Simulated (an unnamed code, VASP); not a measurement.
**TaC in two plane-wave programs**

Aim: how closely do two programs agree when they are given the same cell, functional and k mesh? The cell is taken from a series of runs on this material, whose earlier steps may have relaxed, scaled, displaced or heated it; both programs get it as it stands.

Calculated with the unnamed code; plane waves, with VASP 6.6.1 beside it; LDA.

**1. The starting structure**

Symmetry: Fm-3m, No. 225, cubic system. Conventional cell: a = 4.261 Å, b = 4.261 Å, c = 4.261 Å, α = 90.00°, β = 90.00°, γ = 90.00°. Nearest to C lie 6 Ta at 2.13 Å. Nearest to Ta lie 6 C at 2.13 Å. Farther neighbours are not listed.

**2. VASP: zone-centre phonons, LDA, pair 1**

Second derivatives magnify differences that forces hide, and they need a tight electronic threshold.

Lines of VASP's logs that name or quote its potential files are left out.

Input file INCAR:

```
SYSTEM = TaC
PREC = Accurate
ENCUT = 600
EDIFF = 1E-08
NELM = 120
ISMEAR = 1
SIGMA = 0.2
LREAL = .FALSE.
ALGO = Normal
GGA = PW92
NBANDS = 13
LASPH = .TRUE.
LORBIT = 11
LWAVE = .FALSE.
LCHARG = .FALSE.
ISIF = 2
IBRION = 8
GGA_COMPAT = .FALSE.
KPAR = 2
```

Input file POSCAR:

```
TaC
1.0
    0.0000000000      2.1307234457      2.1307234457
    2.1307234457      0.0000000000      2.1307234457
    2.1307234457      2.1307234457      0.0000000000
C Ta
1 1
Direct
    0.5000000000      0.5000000000      0.5000000000
    0.0000000000      0.0000000000      0.0000000000
```

Input file KPOINTS:

```
Automatic mesh
0
Gamma
16 16 16
0 0 0
```

The projector-augmented-wave data sets are C and Ta_pv (LDA family, release 64).

Launch:

```bash
> mpirun -np 2 vasp_std
```

Numbers of over 12 decimals in the logs are rounded to 6 here.

Output:

```text
[banner, memory and clock lines left out]
running    2 mpi-ranks, on    1 nodes
 distrk:  each k-point on    1 cores,    2 groups
 distr:  one band on    1 cores,    1 groups

 POSCAR found type information on POSCAR C Ta
 POSCAR found :  2 types and       2 ions
|                                                                             |
|               ----> ADVICE to this user running VASP <----                  |
|                                                                             |
|     You enforced a specific xc type in the INCAR file but a different       |
|     [... a line on the potential file left out ...]
|     I HOPE YOU KNOW WHAT YOU ARE DOING!                                     |
|                                                                             |

 LDA part: xc-table for (Slater(with rela. corr.)+PW92), standard interpolation
 POSCAR, INCAR and KPOINTS ok, starting setup
 FFT: planning ... GRIDC
 FFT: planning ... GRID_SOFT
 FFT: planning ... GRID
 WAVECAR not read
 entering main loop
       N       E                     dE             d eps       ncg     rms          rms(c)
DAV:   1     0.872241082002E+02    0.87224E+02   -0.86948E+03  3770   0.129E+03
DAV:   2    -0.246665841798E+02   -0.11189E+03   -0.10659E+03  4385   0.323E+02
DAV:   3    -0.274798439646E+02   -0.28133E+01   -0.27837E+01  4686   0.459E+01
DAV:   4    -0.274990082008E+02   -0.19164E-01   -0.19149E-01  4135   0.404E+00
DAV:   5    -0.274991238903E+02   -0.11569E-03   -0.11568E-03  4647   0.290E-01    0.314E+01
DAV:   6    -0.240452205561E+02    0.34539E+01   -0.85992E+00  4335   0.275E+01    0.122E+01
DAV:   7    -0.240168606596E+02    0.28360E-01   -0.46179E-01  4645   0.529E+00    0.737E+00
DAV:   8    -0.239862713429E+02    0.30589E-01   -0.71679E-02  4440   0.177E+00    0.114E+00
DAV:   9    -0.239816626905E+02    0.46087E-02   -0.11308E-02  4415   0.717E-01    0.108E-01
DAV:  10    -0.239816742006E+02   -0.11510E-04   -0.50319E-04  4663   0.264E-01    0.328E-02
DAV:  11    -0.239816520218E+02    0.22179E-04   -0.46837E-05  4570   0.609E-02    0.724E-03
DAV:  12    -0.239816522427E+02   -0.22093E-06   -0.46920E-06  4540   0.205E-02    0.389E-03
DAV:  13    -0.239816521319E+02    0.11085E-06   -0.12222E-07  4640   0.355E-03    0.313E-03
DAV:  14    -0.239816521023E+02    0.29577E-07   -0.85825E-08  4375   0.200E-03    0.136E-04
DAV:  15    -0.239816521037E+02   -0.14106E-08   -0.23470E-09  2525   0.449E-04
   1 F= -.23981652E+02 E0= -.23982204E+02  d E =0.165692E-02
 Linear response reoptimize wavefunctions to high precision
DAV:   1    -0.239816521037E+02    0.39790E-10   -0.11323E-10  2855   0.963E-05
 Linear response DOF=           2
 Linear response progress:
  Degree of freedom:   1/  2
       N       E                     dE             d eps       ncg     rms          rms(c)
RMM:   1    -0.129636320319E+00   -0.12964E+00    0.77746E-03 19622   0.233E+00
RMM:   2    -0.122507132746E+00    0.71292E-02   -0.38805E-03 15624   0.445E-01    0.183E-01
RMM:   3    -0.122681950205E+00   -0.17482E-03   -0.11595E-03 13772   0.216E-01    0.844E-02
RMM:   4    -0.123665247551E+00   -0.98330E-03   -0.61541E-04 14316   0.152E-01    0.164E-02
RMM:   5    -0.123700851719E+00   -0.35604E-04   -0.21888E-05 16244   0.365E-02    0.426E-03
RMM:   6    -0.123718846376E+00   -0.17995E-04   -0.16717E-06 17161   0.780E-03    0.132E-03
RMM:   7    -0.123710226696E+00    0.86197E-05   -0.16407E-07 16385   0.216E-03    0.203E-04
RMM:   8    -0.123712737692E+00   -0.25110E-05   -0.26214E-08 16908   0.776E-04    0.958E-05
RMM:   9    -0.123711649021E+00    0.10887E-05   -0.82723E-08 16616   0.323E-04    0.147E-05
RMM:  10    -0.123711567829E+00    0.81191E-07   -0.38844E-08 18328   0.138E-04    0.734E-06
RMM:  11    -0.123711591796E+00   -0.23967E-07   -0.12061E-09 17908   0.819E-05    0.268E-06
RMM:  12    -0.123711606651E+00   -0.14855E-07    0.37064E-09 16990   0.673E-05    0.573E-07
RMM:  13    -0.123711608166E+00   -0.15148E-08   -0.28930E-09 12242   0.604E-05    0.418E-07
 first order change of Fermi-energy   0.22959E-03
 force on displaced ion       1 direction 1 : -19.880   0.000   0.000
 Linear response progress:
  Degree of freedom:   2/  2
       N       E                     dE             d eps       ncg     rms          rms(c)
RMM:   1    -0.134116590567E+00   -0.13412E+00    0.10761E+01  9434   0.255E+01
RMM:   2    -0.164236147034E+00   -0.30120E-01   -0.26697E-02 14295   0.153E+00    0.124E-01
RMM:   3    -0.163292064618E+00    0.94408E-03   -0.14729E-03 16383   0.280E-01    0.618E-02
RMM:   4    -0.162597815969E+00    0.69425E-03   -0.22958E-04 17464   0.111E-01    0.208E-02
RMM:   5    -0.162401520649E+00    0.19630E-03   -0.23817E-05 17925   0.287E-02    0.411E-03
RMM:   6    -0.162395521956E+00    0.59987E-05   -0.22098E-06 17482   0.947E-03    0.960E-04
RMM:   7    -0.162392997542E+00    0.25244E-05   -0.18063E-06 18525   0.300E-03    0.278E-04
RMM:   8    -0.162394177454E+00   -0.11799E-05   -0.10215E-06 18448   0.124E-03    0.103E-04
RMM:   9    -0.162395154688E+00   -0.97723E-06   -0.80103E-07 17571   0.604E-04    0.352E-05
RMM:  10    -0.162395535810E+00   -0.38112E-06   -0.27157E-07 18264   0.330E-04    0.123E-05
RMM:  11    -0.162395619623E+00   -0.83813E-07   -0.18732E-07 19619   0.183E-04    0.213E-06
RMM:  12    -0.162395650376E+00   -0.30753E-07   -0.65220E-08 18924   0.119E-04    0.146E-06
RMM:  13    -0.162395617041E+00    0.33335E-07   -0.32657E-08 17460   0.905E-05    0.431E-06
RMM:  14    -0.162395636495E+00   -0.19454E-07   -0.15858E-08 16120   0.732E-05    0.339E-06
RMM:  15    -0.162395670412E+00   -0.33916E-07   -0.21475E-09 17119   0.656E-05    0.133E-06
RMM:  16    -0.162395674159E+00   -0.37472E-08   -0.13987E-09 14434   0.579E-05    0.132E-06
 first order change of Fermi-energy   0.49054E-04
 force on displaced ion       2 direction 1 : -19.877   0.000   0.000
 Linear response finished
```

OUTCAR, selected parts (step 2):

```text
ion  position               nearest neighbor table
   1  0.500  0.500  0.500-   2 2.13   2 2.13   2 2.13   2 2.13   2 2.13   2 2.13
   2  0.000  0.000  0.000-   1 2.13   1 2.13   1 2.13   1 2.13   1 2.13   1 2.13

  LATTYP: Found a face centered cubic cell.
 ALAT       =     4.2614468914

 Subroutine GETGRP returns: Found 48 space group operations
 (whereof 48 operations were pure point group operations)

The static configuration has the point symmetry O_h .

 Found    145 irreducible k-points:

   k-points           NKPTS =    145   k-points in BZ     NKDIM =    145   number of bands    NBANDS=     13

   dimension x,y,z NGX =    24 NGY =   24 NGZ =   24
   dimension x,y,z NGXF=    48 NGYF=   48 NGZF=   48

   ENCUT  =  600.0 eV  44.10 Ry    6.64 a.u.   6.02  6.02  6.02*2*pi/ulx,y,z

   NELECT =      15.0000    total number of electrons

 k-points in reciprocal lattice and weights: Automatic mesh
   0.00000000  0.00000000  0.00000000       0.000
   0.06250000  0.00000000  0.00000000       0.002
   0.12500000  0.00000000  0.00000000       0.002
   0.18750000  0.00000000  0.00000000       0.002
   0.25000000  0.00000000  0.00000000       0.002
   0.31250000  0.00000000  0.00000000       0.002
   0.37500000  0.00000000  0.00000000       0.002
   0.43750000  0.00000000  0.00000000       0.002
   0.50000000  0.00000000  0.00000000       0.001
[...]
-0.31250000  0.50000000  0.18750000       0.003
  -0.25000000  0.50000000  0.25000000       0.001

 average (electrostatic) potential at core
       1 -49.4643       2 -33.7311

  Total        5.9485611      5.9485611      5.9485611      0.0000000      0.0000000     -0.0000000
  in kB      492.6191109    492.6191109    492.6191109      0.0000000      0.0000000     -0.0000000
  external PRESSURE =     492.6191109 kB  Pullay stress =       0.0000000 kB

  energy-cutoff  :      600.00
  volume of cell :       19.35
      direct lattice vectors                 reciprocal lattice vectors
     0.000000000  2.130723446  2.130723446    -0.234662082  0.234662082  0.234662082
     2.130723446  0.000000000  2.130723446     0.234662082 -0.234662082  0.234662082
     2.130723446  2.130723446  0.000000000     0.234662082  0.234662082 -0.234662082

 POSITION                                       TOTAL-FORCE (eV/Angst)
 -----------------------------------------------------------------------------------
      2.13072      2.13072      2.13072         0.000000     -0.000000     -0.000000
      0.00000      0.00000      0.00000        -0.000000      0.000000      0.000000
 -----------------------------------------------------------------------------------
    total drift:                                0.000000     -0.000000     -0.000000

 Eigenvectors and eigenvalues of the dynamical matrix
 ----------------------------------------------------

   1 f  =   20.769530 THz   130.498804 2PiTHz  692.796937 cm-1    85.895834 meV
             X         Y         Z           dx          dy          dz
      2.130723  2.130723  2.130723     0.000000    0.968381   -0.000000
      0.000000  0.000000  0.000000     0.000000   -0.249475    0.000000

   2 f  =   20.769530 THz   130.498804 2PiTHz  692.796937 cm-1    85.895834 meV
             X         Y         Z           dx          dy          dz
      2.130723  2.130723  2.130723     0.000000    0.000000    0.968381
      0.000000  0.000000  0.000000     0.000000    0.000000   -0.249475

   3 f  =   20.769530 THz   130.498804 2PiTHz  692.796937 cm-1    85.895834 meV
             X         Y         Z           dx          dy          dz
      2.130723  2.130723  2.130723     0.968381    0.000000    0.000000
      0.000000  0.000000  0.000000    -0.249475    0.000000    0.000000

   4 f/i=    0.000376 THz     0.002362 2PiTHz    0.012539 cm-1     0.001555 meV
             X         Y         Z           dx          dy          dz
      2.130723  2.130723  2.130723     0.015313    0.234132   -0.084768
      0.000000  0.000000  0.000000     0.059441    0.908824   -0.329041

   5 f/i=    0.000376 THz     0.002362 2PiTHz    0.012539 cm-1     0.001555 meV
             X         Y         Z           dx          dy          dz
      2.130723  2.130723  2.130723     0.017491    0.083707    0.234361
      0.000000  0.000000  0.000000     0.067895    0.324922    0.909713

   6 f/i=    0.000376 THz     0.002362 2PiTHz    0.012539 cm-1     0.001555 meV
             X         Y         Z           dx          dy          dz
      2.130723  2.130723  2.130723    -0.248389    0.020329    0.011277
      0.000000  0.000000  0.000000    -0.964168    0.078909    0.043775

 ELASTIC MODULI CONTR FROM IONIC RELAXATION (kBar)
 Direction    XX          YY          ZZ          XY          YZ          ZX
 --------------------------------------------------------------------------------
 XX           0.0000      0.0000      0.0000      0.0000      0.0000      0.0000
 YY           0.0000      0.0000      0.0000      0.0000      0.0000      0.0000
 ZZ           0.0000      0.0000      0.0000      0.0000      0.0000      0.0000
 XY           0.0000      0.0000      0.0000      0.0000      0.0000      0.0000
 YZ           0.0000      0.0000      0.0000      0.0000      0.0000      0.0000
 ZX           0.0000      0.0000      0.0000      0.0000      0.0000      0.0000
 --------------------------------------------------------------------------------
```

**3. The unnamed code: zone-centre phonons, LDA, pair 1**

The unnamed code runs on its PAW soft_1 files.

The same cell, functional (in two slightly different forms), mesh and smearing now go to the unnamed code, which takes its cutoff from its data sets.

Input file input.yaml:

```yaml
crystal:
  lattice:
    - [0.0, 2.1307234457, 2.1307234457]
    - [2.1307234457, 0.0, 2.1307234457]
    - [2.1307234457, 2.1307234457, 0.0]
  atoms:
    - { symbol: C, position: [0.5, 0.5, 0.5] }
    - { symbol: Ta, position: [0.0, 0.0, 0.0] }
kpoints:
  mp_grid: { grid: [16, 16, 16] }
hamiltonian:
  xc: lda
  pseudopotentials: { kind: paw, paw: { folder: soft_1 }, xc_functional: pbe }
scf:
  occupations: { method: methfessel_paxton, width: 0.2 }
output:
  eigenvalues: true
phonons:
  method: dfpt
```

Launch:

```bash
> dft run input.yaml --threads 4 --pin off --max-ram 10240MiB --backend cpu --events-out ev --progress --plain --runs-dir out
```

Output:

```text
Engine: dft, x86_64-unknown-linux-gnu
Pseudopotentials: kind: paw
Pseudopotential: C, paw, valence charge 4, recommended cutoff 420 eV (normal), soft_1/C.paw
Pseudopotential: Ta, paw, valence charge 13, recommended cutoff 420 eV (normal), soft_1/Ta.paw
Functional definition: SPW92
  exchange = slater_x
  correlation = pw_c
Crystal: 2 atoms, lattice volume = 19.347 Å³
Basis set: ecut = 420 eV, 339 PW (Γ), exchange–correlation on 48×48×48 points (8 copies of the dense FFT grid, shifted against one another)
Bands: 13, of which v1, the nominal top of the filled ones, is band 9 counted from 1 (8 counted from 0)
Symmetry: 48 space group operations
k-points: 349 of 4096 (irreducible under 8 space group operations, time reversal used)
Non-local potential: C, projectors of the file, l = 0: 2, l = 1: 2, l = 2: 1
Non-local potential: Ta, projectors of the file, l = 0: 3, l = 1: 2, l = 2: 2, l = 3: 1
PAW form: soft (Blöchl's): semilocal exchange-correlation on the pseudo side does not see the compensation charge
PAW frozen core: C, regenerated for the run's functional, and the local potential with it (the file was generated under x = pbe(κ = 0.804, μ = 0.219515), c = pbe(β = 0.066725))
PAW frozen core: Ta, regenerated for the run's functional, and the local potential with it (the file was generated under x = pbe(κ = 0.804, μ = 0.219515), c = pbe(β = 0.066725))
PAW one-centre angular grid: C, 110 points (default); XC on 64 Gauss nodes
PAW one-centre angular grid: Ta, 590 points (default); XC on 64 Gauss nodes
Initial density: superposition of atomic densities (chi_scale 0.1, normalization cell, long waves kept (reshape's long-wave potential 0.00 eV rms))
Initial wavefunctions: pseudopotential atomic-orbital guess
Functional: x = slater, c = lda
SCF iter   1: F=—  HF=-9928.479357 eV  |F-HF|=—  |Δ(HF+E_count)|=         —  Δρ=1.25e-1  dr2=3.82e0  ethr=3.10e-3  ⟨swp⟩=5.0  Hψ=21898  notcnv=0
preconditioner: auto → none  [metal: Δε(μ)=0.013 eV  Ē_g=12.238 eV  σ=0.200 eV  W_gap=0.05  n_scr=8 (ndim 8)  ℏωp=25.3 eV  f_vac=0.000  D(μ)=0.65/eV (n_scr^D=0)  sad-step TF]
SCF iter   2: F=—  HF=-9927.936548 eV  |F-HF|=—  |Δ(HF+E_count)|=   5.43e-1  S|Δr|=    0.00e0  Δρ=8.40e-2  dr2=1.76e0  ethr=3.10e-3  ⟨swp⟩=5.0  Hψ=35028  notcnv=0  defer=8
automatic band count: the SCF goes on with 17 bands, as 13 were too few: they end inside the smearing window of the response
SCF iter   3: F=—  HF=-9927.444170 eV  |F-HF|=—  |Δ(HF+E_count)|=   4.92e-1  S|Δr|=    0.00e0  Δρ=4.78e-3  dr2=2.04e-3  ethr=3.10e-3  ⟨swp⟩=2.0  Hψ=10705  notcnv=0  defer=996
SCF iter   4: F=—  HF=-9927.444593 eV  |F-HF|=—  |Δ(HF+E_count)|=   4.23e-4  S|Δr|=    0.00e0  Δρ=7.73e-4  dr2=7.24e-5  ethr=1.20e-5  ⟨swp⟩=2.4  Hψ=7910  notcnv=0  defer=994
SCF iter   5: F=—  HF=-9927.444617 eV  |F-HF|=—  |Δ(HF+E_count)|=   2.33e-5  S|Δr|=    0.00e0  Δρ=8.47e-5  dr2=4.34e-7  ethr=4.26e-7  ⟨swp⟩=2.1  Hψ=7388  notcnv=0  defer=994
SCF iter   6: F=—  HF=-9927.444619 eV  |F-HF|=—  |Δ(HF+E_count)|=   2.47e-6  S|Δr|=    0.00e0  Δρ=6.66e-6  dr2=2.74e-9  ethr=2.55e-9  ⟨swp⟩=2.2  Hψ=7376  notcnv=0  defer=994
SCF iter   7: F=—  HF=-9927.444619 eV  |F-HF|=—  |Δ(HF+E_count)|=  4.26e-10  S|Δr|=    0.00e0  Δρ=4.13e-7  dr2=1.33e-11  ethr=1.61e-11  ⟨swp⟩=1.9  Hψ=5965  notcnv=0  defer=994
SCF iter   8: F=-9927.444619 eV  HF=-9927.444619 eV  |F-HF|=3.64e-12  |Δ(HF+E_count)|=  1.82e-12  S|Δr|=    0.00e0  Δρ=2.89e-8  dr2=6.31e-14  ethr=1.00e-12  ⟨swp⟩=10.1  Hψ=26786  notcnv=0
SCF 1 converged in 8 iterations: F = -9927.444619 eV  dr2 = 6.31e-14
  greatest PAW one-centre occupation: 0.999 electrons in one spin orbital (limit 2), on the Ta atom at site 1 (counted from 0), in its partial waves of l = 0
DFPT response loops at Γ: preconditioner auto → Kerker (q_TF=auto, 2.670 Å⁻¹) (partly filled bands, converged f_vac=0.000); β = 1.00, the filter's whole step (`scf.mixing.beta` (0.50) is not read by the response loops under this deck's `scf.mixing.preconditioner`; to damp them name `kerker` or `kerker_dos`, under which they read `scf.mixing.beta`, and type it under 1.00, their step now; both keys bind the ground state too); Broyden in place of MSR1
SCF converged after 8 iterations
Stability not checked: this state was not tested for a lower state beside it, because cold or Methfessel-Paxton smearing, or corrected tetrahedra, fill the levels in a way that the test cannot read (fill_not_monotonic; see scf.lower_state_search)
Free energy (F): -9927.444619 eV
Harris-Foulkes:  -9927.444619 eV  (|F-HF|=3.64e-12)
Internal energy: -9927.446454 eV  (E = F + TS)
E sigma→0 (E₀):  -9927.445078 eV
Entropy (-TS):   0.001835 eV (0.917 meV/atom)
Fermi energy:    22.519736 eV
--- Per-component energies (eV) ---
  E_band       = -21.837148
  E_kinetic    = 492.316932
  E_local      = -469.088171  (includes V_loc(G=0)·N_el)
  E_nonlocal   = 19.811959
  E_hartree    = 175.283905
  E_xc         = -370.402754
  E_vxc        = -298.420195  (∫ρ·V_xc dr)
  E_paw        = -8151.158023  (= ΣΔE_a)
  E_vpaw       = -117.025579  (= ΣTr[D̂ρ^β])
  E_aug_tail   = 0.000099  (compensation charges beyond the density's cutoff)
  E_ewald      = -1624.532231
  E_core_change = 0.321830  (= ΣΔE_core)
  E_smearing   = 0.001835  (= −TS)
  E_closure    = 0.000000  (closes the sum)
  Σ components = -9927.444619   (vs F -9927.444619, Δ=0.00e0)
--- Band table (eV; the first three rows and the last of 349) ---
  k-point 0: bands = [... 5 lower, 20.9512, 20.9512, 20.9512, 22.0387, 22.0387, 22.0387, 23.3786, 23.3786, ... 4 higher]
  k-point 1: bands = [... 5 lower, 20.3300, 20.7167, 20.7167, 21.5793, 21.5793, 22.4347, 24.3297, 24.3297, ... 4 higher]
  k-point 2: bands = [... 5 lower, 19.2476, 19.7715, 19.7715, 21.7430, 21.7430, 22.9274, 25.8729, 25.8729, ... 4 higher]
  k-point 348: bands = [... 5 lower, 16.7155, 17.3037, 17.3037, 24.4438, 24.4438, 27.5653, 28.7024, 30.6207, ... 4 higher]
--- Phonons (Γ-DFPT): 2 representative perturbations + reference, on 349 of 4096 k-points (Σ response iterations 6) ---
  k mesh reduced under 8 symmetry operations, with k and −k counted as one. Each operation leaves every solved perturbation unchanged. A smaller set is not used because it would not reduce the number of displacements times k-points to solve
  ASR residual: 1.832e-5 → 0.000e0 eV/Å²; symmetrization residual: 7.027e-7 eV/Å²
  ASR residual per site (eV/Å²): 1.83e-5 4.88e-7
  Γ frequencies (cm⁻¹): 0.00 0.00 0.00 691.20 691.20 691.20
  non-analytic LO–TO correction: not included (Born effective charges unavailable; polar crystals: no LO–TO splitting at Γ)
```

Elapsed: 6.7 s, on 4 threads of AMD EPYC 7B13 (Zen 3), shared host; peak memory 0.63 GiB.

Reading the cycles: dr2 is the Hartree energy of the density residual (eV), the measure of convergence; HF is the Harris–Foulkes estimate of the energy, which meets the free energy F at convergence.

**4. Comparison**

Known differences besides the potentials themselves: the data sets hold 17 valence electrons in the unnamed code (on its PAW soft_1 files) and 15 in VASP; the cutoff is 420 eV in the unnamed code and 600 eV in VASP; VASP's log shows a relativistic correction to its local exchange, the unnamed code's none. Total energies have different zeros and are not compared.

Compared:

```csv
quantity,unnamed code,VASP,difference
optical mode 1 to 3 (cm⁻¹),691.2,692.8,-0.23 %
```

Modes are paired by rising frequency, not by their patterns, so a pair may set unlike modes beside each other; they are those without the splitting of longitudinal modes.

(Part 1 of 2 ends here.)

[Lines on the potential files, build, host, timing and source positions are cut from VASP's logs without a mark.]

[Logs are printed without paths, hosts, clocks, repeated set-up lines and the standing remarks that a program may print on its own settings, such as how far it seeks lower states.]

[Hosts, paths, dates, database ids (printed as entryN), source tags and the programs' standing remarks are cut or masked in the printed files.]

[VASP runs that did not converge can be left out without a line of their own.]
